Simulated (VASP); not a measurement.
# MnRh (Pm-3m) in VASP: further runs

Runs on MnRh. Level: PBEsol. Tasks: single point.

All numbers are computed with VASP 6.6.1; they aren't measurements. Logs are shortened: lines on timing, memory, paths and dates and some standing lists are left out, and cuts for length are marked.

## 1. The cell of the first run

Symmetry: Pm-3m, No. 221, cubic system. Conventional cell: a = 3.164 Å, b = 3.164 Å, c = 3.164 Å, α = 90.00°, β = 90.00°, γ = 90.00°. Within 3.6 Å of Mn (site symmetry m-3m) lie 8 Rh at 2.74 Å and 6 Mn at 3.16 Å. Within 3.6 Å of Rh (site symmetry m-3m) lie 8 Mn at 2.74 Å and 6 Rh at 3.16 Å.

## 2. Single point, PBEsol, collinear spin, ferromagnetic start (15.83 Å³/atom)

Contents of INCAR:

```
SYSTEM = MnRh
PREC = Accurate ; ENCUT = 520
EDIFF = 1E-6 ; ISMEAR = 0
SIGMA = 0.15 ; LREAL = .False.
LASPH = .True. ; NELM = 150
ALGO = Fast ; ISIF = 2
LWAVE = .False. ; LCHARG = .False.
ISPIN = 2 ; MAGMOM = 1.75 0.5
LORBIT = 11 ; NUPDOWN = 2.25
LMAXMIX = 4 ; GGA = PS
NBANDS = 25
```

Contents of KPOINTS:

```
regular mesh
0
Gamma
  16 16 16
  0 0 0
```

Contents of POSCAR:

```
MnRh
1.0
    3.1636511768      0.0000000000      0.0000000000
    0.0000000000      3.1636511768      0.0000000000
    0.0000000000      0.0000000000      3.1636511768
Mn Rh
1 1
Direct
    0.0000000000      0.0000000000      0.0000000000
    0.5000000000      0.5000000000      0.5000000000
```

Potentials or basis: VASP PAW PBE potentials, release 64 (Mn_pv, Rh_pv).

Command:

```bash
cat potpaw_PBE.64/Mn_pv/POTCAR potpaw_PBE.64/Rh_pv/POTCAR > POTCAR
mpirun -np 1 vasp_std > vasp.out
```

OUTCAR:

```text
SYSTEM = MnRh
   PREC = Accurate
   ENCUT = 520
   EDIFF = 1E-6
   ISMEAR = 0
   LREAL = .False.
   LASPH = .True.
   NELM = 150
   ISIF = 2
   ISPIN = 2
   LORBIT = 11
   NUPDOWN = 2.25
   GGA = PS

 ion  position               nearest neighbor table
   1  0.000  0.000  0.000-   2 2.74   2 2.74   2 2.74   2 2.74   2 2.74   2 2.74   2 2.74   2 2.74

   2  0.500  0.500  0.500-   1 2.74   1 2.74   1 2.74   1 2.74   1 2.74   1 2.74   1 2.74   1 2.74

  LATTYP: Found a simple cubic cell.
 ALAT       =     3.1636511768

  Lattice vectors:

 A1 = (   3.1636511768,   0.0000000000,   0.0000000000)
 A2 = (   0.0000000000,   3.1636511768,   0.0000000000)
 A3 = (   0.0000000000,   0.0000000000,   3.1636511768)

Analysis of symmetry for initial positions (statically):
=====================================================================
 Subroutine PRICEL returns:
 Original cell was already a primitive cell.

 Routine SETGRP: Setting up the symmetry group for a
 simple cubic supercell.

 Subroutine GETGRP returns: Found 48 space group operations
 (whereof 48 operations were pure point group operations)
 out of a pool of 48 trial point group operations.

The static configuration has the point symmetry O_h .

Analysis of symmetry for dynamics (positions and initial velocities):
=====================================================================
 Subroutine PRICEL returns:
 Original cell was already a primitive cell.

 Routine SETGRP: Setting up the symmetry group for a
 simple cubic supercell.

 Subroutine GETGRP returns: Found 48 space group operations
 (whereof 48 operations were pure point group operations)
 out of a pool of 48 trial point group operations.

The dynamic configuration has the point symmetry O_h .

Analysis of structural, dynamic, and magnetic symmetry:
=====================================================================
 Subroutine PRICEL returns:
 Original cell was already a primitive cell.

 Routine SETGRP: Setting up the symmetry group for a
 simple cubic supercell.

 Subroutine GETGRP returns: Found 48 space group operations
 (whereof 48 operations were pure point group operations)
 out of a pool of 48 trial point group operations.

The overall configuration has the point symmetry O_h .

 Subroutine INISYM returns: Found 48 space group operations
 (whereof 48 operations are pure point group operations),
 and found     1 'primitive' translations

----------------------------------------------------------------------------------------

                                     Primitive cell

  volume of cell :      31.6640

  direct lattice vectors                    reciprocal lattice vectors
     3.163651177  0.000000000  0.000000000     0.316090474  0.000000000  0.000000000
     0.000000000  3.163651177  0.000000000     0.000000000  0.316090474  0.000000000
     0.000000000  0.000000000  3.163651177     0.000000000  0.000000000  0.316090474

  length of vectors
     3.163651177  3.163651177  3.163651177     0.316090474  0.316090474  0.316090474

  position of ions in fractional coordinates (direct lattice)
     0.000000000  0.000000000  0.000000000
     0.500000000  0.500000000  0.500000000

  ion indices of the primitive-cell ions
   primitive index   ion index
                 1           1
                 2           2

----------------------------------------------------------------------------------------

 KPOINTS: regular mesh

Automatic generation of k-mesh.
 Grid dimensions read from file:
 generate k-points for:   16   16   16

 Generating k-lattice:

  Cartesian coordinates                     Fractional coordinates (reciprocal lattice)
     0.019755655  0.000000000  0.000000000     0.062500000  0.000000000  0.000000000
     0.000000000  0.019755655  0.000000000     0.000000000  0.062500000  0.000000000
     0.000000000  0.000000000  0.019755655     0.000000000  0.000000000  0.062500000

  Length of vectors
     0.019755655  0.019755655  0.019755655

  Shift w.r.t. Gamma in fractional coordinates (k-lattice)
     0.000000000  0.000000000  0.000000000

 Subroutine IBZKPT returns following result:
 ===========================================

 Found    165 irreducible k-points:

 Following reciprocal coordinates:
            Coordinates               Weight
  0.000000  0.000000  0.000000      1.000000
  0.062500  0.000000  0.000000      6.000000
  0.125000  0.000000  0.000000      6.000000
  0.187500  0.000000  0.000000      6.000000
  0.250000  0.000000  0.000000      6.000000
  0.312500  0.000000  0.000000      6.000000
[... 16 lines left out ...]
  0.437500  0.125000  0.000000     24.000000
  0.500000  0.125000  0.000000     12.000000
 [... further k-points ...]
   k-points           NKPTS =    165   k-points in BZ     NKDIM =    165   number of bands    NBANDS=     25
   number of dos      NEDOS =    301   number of ions     NIONS =      2
   total plane-waves  NPLWV =  13824
   dimension x,y,z NGX =    24 NGY =   24 NGZ =   24
   dimension x,y,z NGXF=    48 NGYF=   48 NGZF=   48
   ions per type =               1   1
   NGX,Y,Z   is equivalent  to a cutoff of  12.61, 12.61, 12.61 a.u.
   NGXF,Y,Z  is equivalent  to a cutoff of  25.22, 25.22, 25.22 a.u.
 SYSTEM =  MnRh
   PREC   = accura    normal or accurate (medium, high low for compatibility)
   ISTART =      0    job   : 0-new  1-cont  2-samecut
   ICHARG =      2    charge: 1-file 2-atom 10-const
   ISPIN  =      2    spin polarized calculation?
   LNONCOLLINEAR =      F non collinear calculations
   LSORBIT =      F    spin-orbit coupling
   LASPH  =      T    aspherical Exc in radial PAW
   ENCUT  =  520.0 eV  38.22 Ry    6.18 a.u.   5.88  5.88  5.88*2*pi/ulx,y,z
   NELM   =    150;   NELMIN=  2; NELMDL= -5     # of ELM steps
   EDIFF  = 0.1E-05   stopping-criterion for ELM
   LREAL  =      F    real-space projection
   EDIFFG = 0.1E-04   stopping-criterion for IOM
   NSW    =      0    number of steps for IOM
   IBRION =     -1    ionic relax: 0-MD 1-quasi-New 2-CG
   NFREE  =      0    steps in history (QN), initial steepest desc. (CG)
   ISIF   =      2    stress and relaxation
   ISYM   =      2    0-nonsym 1-usesym 2-fastsym
   POTIM  = 0.5000    time-step for ionic-motion
   TEBEG  =    0.0;   TEEND  =   0.0 temperature during run
   PSTRESS=    0.0 pullay stress
   NELECT =      28.0000    total number of electrons
   NUPDOWN=       2.2500    fix difference up-down
   EMIN   =  10.00;   EMAX   =-10.00  energy-range for DOS
   EFERMI =   0.00;   METHOD = LEGACY
   ISMEAR =     0;   SIGMA  =   0.15  broadening in eV -4-tet -1-fermi 0-gaus
   EFERMI_NEDOS =   21; number of points for ismear=-14 and -15
   IALGO  =     68    algorithm
   IMIX   =      4    mixing-type and parameters
     AMIX     =   0.40;   BMIX     =  1.00
     AMIX_MAG =   1.60;   BMIX_MAG =  1.00
  volume/ion in A,a.u.               =      15.83       106.84
  Fermi-wavevector in a.u.,A,eV,Ry     =   1.571348  2.969416 33.594595  2.469133
  Thomas-Fermi vector in A             =   2.672945
   LORBIT       =     11    0 simple, 1 ext, 2 COOP (PROOUT), +10 PAW based schemes
   GGA     = PS    functional components
   LHFCALC =     F    Hartree Fock is set to
   AEXX    =    0.0000 exact exchange contribution
   IVDW    =     0    specifies the selected vdW correction
   LEPSILON=     F    determine dielectric tensor
   LRPA    =     F    only Hartree local field effects (RPA)
 spin polarized calculation
 RMM-DIIS sequential band-by-band and
 Gauss-broadening in eV      SIGMA  =   0.15
  energy-cutoff  :      520.00
  volume of cell :       31.66
 maximum number of plane-waves:       876
 NGX is ok and might be reduce to    24
   NGX = 11   NGY = 11   NGZ = 11

 number of electron      27.9999980 magnetization       2.2499997

 Free energy of the ion-electron system (eV)
  ---------------------------------------------------
  ext. energy  EPLUGINS =         0.00000000
  ---------------------------------------------------
  free energy    TOTEN  =       -16.82943593 eV

  energy without entropy =      -16.78602937  energy(sigma->0) =      -16.80773265

 E-fermi :   8.4109     XC(G=0): -12.6138

 val. band max:        8.4101587982   @ k =   0.5000   0.5000   0.0625
 cond. band min:       7.4463047144   @ k =   0.1875   0.0625   0.0000
 fundamental gap:     -0.9638540838
 Fermi energy:         7.4412581239

 spin component 1

 k-point     1 :       0.0000    0.0000    0.0000
  band No.  band energies     occupation
      1     -41.3801      1.00000
      2     -41.3801      1.00000
      3     -41.3801      1.00000
      4     -38.1313      1.00000
      5     -38.1313      1.00000
      6     -38.1313      1.00000
[... 17 lines left out ...]
     24      26.8834      0.00000
     25      26.8836      0.00000
[... 621 lines left out ...]
      3     -41.3743      1.00000
      4     -38.2019      1.00000
      5     -38.1390      1.00000
      6     -38.1295      1.00000
[... 17 lines left out ...]
     24      24.4353      0.00000
     25      25.5595      0.00000

 [... further k-points ...]

 spin component 2

 k-point     1 :       0.0000    0.0000    0.0000
  band No.  band energies     occupation
      1     -38.6298      1.00000
      2     -38.6298      1.00000
      3     -38.6298      1.00000
      4     -38.2951      1.00000
      5     -38.2951      1.00000
      6     -38.2951      1.00000
[... 17 lines left out ...]
     24      26.8532      0.00000
     25      26.8532      0.00000
[... 621 lines left out ...]
      3     -38.5759      1.00000
      4     -38.3597      1.00000
      5     -38.3411      1.00000
      6     -38.3340      1.00000
[... 17 lines left out ...]
     24      24.5359      0.00000
     25      26.0447      0.00000

 [... further k-points ...]

------------------------ aborting loop because EDIFF is reached ----------------------------------------

  FORCE on cell =-STRESS in cart. coord.  units (eV):
  Direction    XX          YY          ZZ          XY          YZ          ZX
  --------------------------------------------------------------------------------------
  -------------------------------------------------------------------------------------
  Total       -5.4254865     -5.4254865     -5.4254865      0.0000000      0.0000000     -0.0000000
  in kB     -274.5260085   -274.5260085   -274.5260085      0.0000000      0.0000000     -0.0000000
  external PRESSURE =    -274.5260085 kB  Pullay stress =       0.0000000 kB

 VOLUME and BASIS-vectors are now :
 -----------------------------------------------------------------------------
  energy-cutoff  :      520.00
  volume of cell :       31.66
      direct lattice vectors                 reciprocal lattice vectors
     3.163651177  0.000000000  0.000000000     0.316090474  0.000000000  0.000000000
     0.000000000  3.163651177  0.000000000     0.000000000  0.316090474  0.000000000
     0.000000000  0.000000000  3.163651177     0.000000000  0.000000000  0.316090474

 POSITION                                       TOTAL-FORCE (eV/Angst)
 -----------------------------------------------------------------------------------
      0.00000      0.00000      0.00000         0.000000      0.000000      0.000000
      1.58183      1.58183      1.58183         0.000000      0.000000      0.000000
 -----------------------------------------------------------------------------------
    total drift:                                0.000000      0.000000     -0.000000

  FREE ENERGIE OF THE ION-ELECTRON SYSTEM (eV)
  ---------------------------------------------------
  free  energy   TOTEN  =       -16.8294359320 eV

  energy  without entropy=      -16.7860293725  energy(sigma->0) =      -16.80773265

 total charge

# of ion       s       p       d       tot
------------------------------------------
    1        0.309   6.218   4.917  11.444
    2        0.364   6.212   7.020  13.597
--------------------------------------------------
tot          0.674  12.430  11.938  25.041

 magnetization (x)

# of ion       s       p       d       tot
------------------------------------------
    1        0.014   0.006   2.837   2.857
    2       -0.040  -0.028  -0.578  -0.646
--------------------------------------------------
tot         -0.026  -0.022   2.260   2.212
```

It took 74 s on 1 thread of Intel Xeon 8481C, shared host; peak memory 0.3 GiB.

What came out:

| Property | Result |
| --- | --- |
| Free energy | -16.8294 eV |
| Pressure | -27.5 GPa |
| Net moment | 2.25 μB per cell |
| Site moments | Mn +2.86; Rh -0.65 μB |
| Valence electrons inside the program's atomic spheres | Mn 11.44; Rh 13.60 |

Caveat: the cell stands under tension; the PAW data sets were made with another functional, which shifts forces and pressure a little; the total moment is fixed, so each spin has its own Fermi level and the state may be an excited one.

## 3. Single point, PBEsol, collinear spin, ferromagnetic start (15.83 Å³/atom)

Contents of INCAR:

```
SYSTEM = MnRh
PREC = Accurate
ENCUT = 520
EDIFF = 1E-6
ISMEAR = 0
SIGMA = 0.15
LREAL = .FALSE.
LASPH = .TRUE.
NELM = 150
ALGO = Normal
ISIF = 2
LWAVE = .FALSE.
LCHARG = .FALSE.
ISPIN = 2
MAGMOM = 3.15 0.9
LORBIT = 11
NUPDOWN = 4.05
LMAXMIX = 4
GGA = PS
NBANDS = 25
```

Contents of KPOINTS:

```
Automatic mesh
0
G
  16 16 16
  0 0 0
```

POSCAR is that of step 2.

Potentials or basis: VASP PAW PBE potentials, release 64 (Mn_pv, Rh_pv).

Command:

```bash
cat potpaw_PBE.64/Mn_pv/POTCAR potpaw_PBE.64/Rh_pv/POTCAR > POTCAR
mpirun -np 1 vasp_std > vasp.out
```

Run time: 69 s. Hardware: 1 thread of Intel Xeon 8481C, shared host; peak memory 0.3 GiB.

The run converged. Its results:

```yaml
Free_energy: -17.5627 eV
Pressure: -23.6 GPa
Net_moment: 4.05 μB per cell
Site_moments: Mn +3.63; Rh +0.32 μB
Valence_electrons_inside_the_program's_atomic_spheres: Mn 11.41; Rh 13.64
```

Caveat: the cell stands under tension; the PAW data sets were made with another functional, which shifts forces and pressure a little; the total moment is fixed, so each spin has its own Fermi level and the state may be an excited one.
